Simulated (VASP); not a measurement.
Write the native input for VASP 6.6.1 that does the following.

| Item | Value |
| --- | --- |
| Task | single point |
| Functional | LDA |
| Potentials or basis | VASP PAW LDA potentials, release 64 (K_sv, Ca_sv, F) |
| Cutoff | 520 eV |
| k mesh | 6 × 6 × 6 |
| Occupations | gaussian, width 0.05 eV |
| Spin | no spin polarisation |
| Dipole correction | no |
| Further INCAR settings | ALGO = Normal; EDIFF = 1e-07; NBANDS = 28 |

The structure of KCaF3 lies in POSCAR:

```
KCaF3
1.0
    4.4817260000      0.0000000000      0.0000000000
    0.0000000000      4.4817260000      0.0000000000
    0.0000000000      0.0000000000      4.4817260000
K Ca F
1 1 3
Direct
    0.5000000000      0.5000000000      0.5000000000
    0.0000000000      0.0000000000      0.0000000000
    0.0032205799      0.5032205799      0.0032205799
    0.0032205799      0.0032205799      0.5032205799
    0.5032205799      0.0032205799      0.0032205799
```

The cell comes from a database or a generator and needn't be the stable form of this composition.

The cell isn't the ideal one: all F atoms moved +0.025 Å, as atom 3 along Cartesian [1 1 1].

One way to write it, as run:

INCAR

```
SYSTEM = KCaF3
PREC = Accurate
ENCUT = 520
EDIFF = 1E-7
ISMEAR = 0
SIGMA = 0.05
LREAL = .False.
LASPH = .True.
NELM = 100
ALGO = Normal
ISIF = 2
LWAVE = .False.
LCHARG = .True.
LELF = .True.
LVHAR = .True.
NBANDS = 28
```

KPOINTS

```
regular mesh
0
Gamma
  6 6 6
  0 0 0
```

Potentials or basis: VASP PAW LDA potentials, release 64 (K_sv, Ca_sv, F).

Launch:

```bash
$ cat potpaw_LDA.64/K_sv/POTCAR potpaw_LDA.64/Ca_sv/POTCAR potpaw_LDA.64/F/POTCAR > POTCAR
$ mpirun -np 1 vasp_std > vasp.out
```

Results of the run:

```yaml
Pressure: -5.1 GPa
Largest_force: 0.168 eV/Å
Band_gap_on_the_k_mesh: 5.79 eV, indirect (least direct gap 5.97 eV)
```

Run time: 58 s on 1 thread of Intel(R) Xeon(R) Platinum 8259CL CPU @ 2.50GHz (Skylake/Cascade Lake) (shared host), peak memory 0.22 GiB.
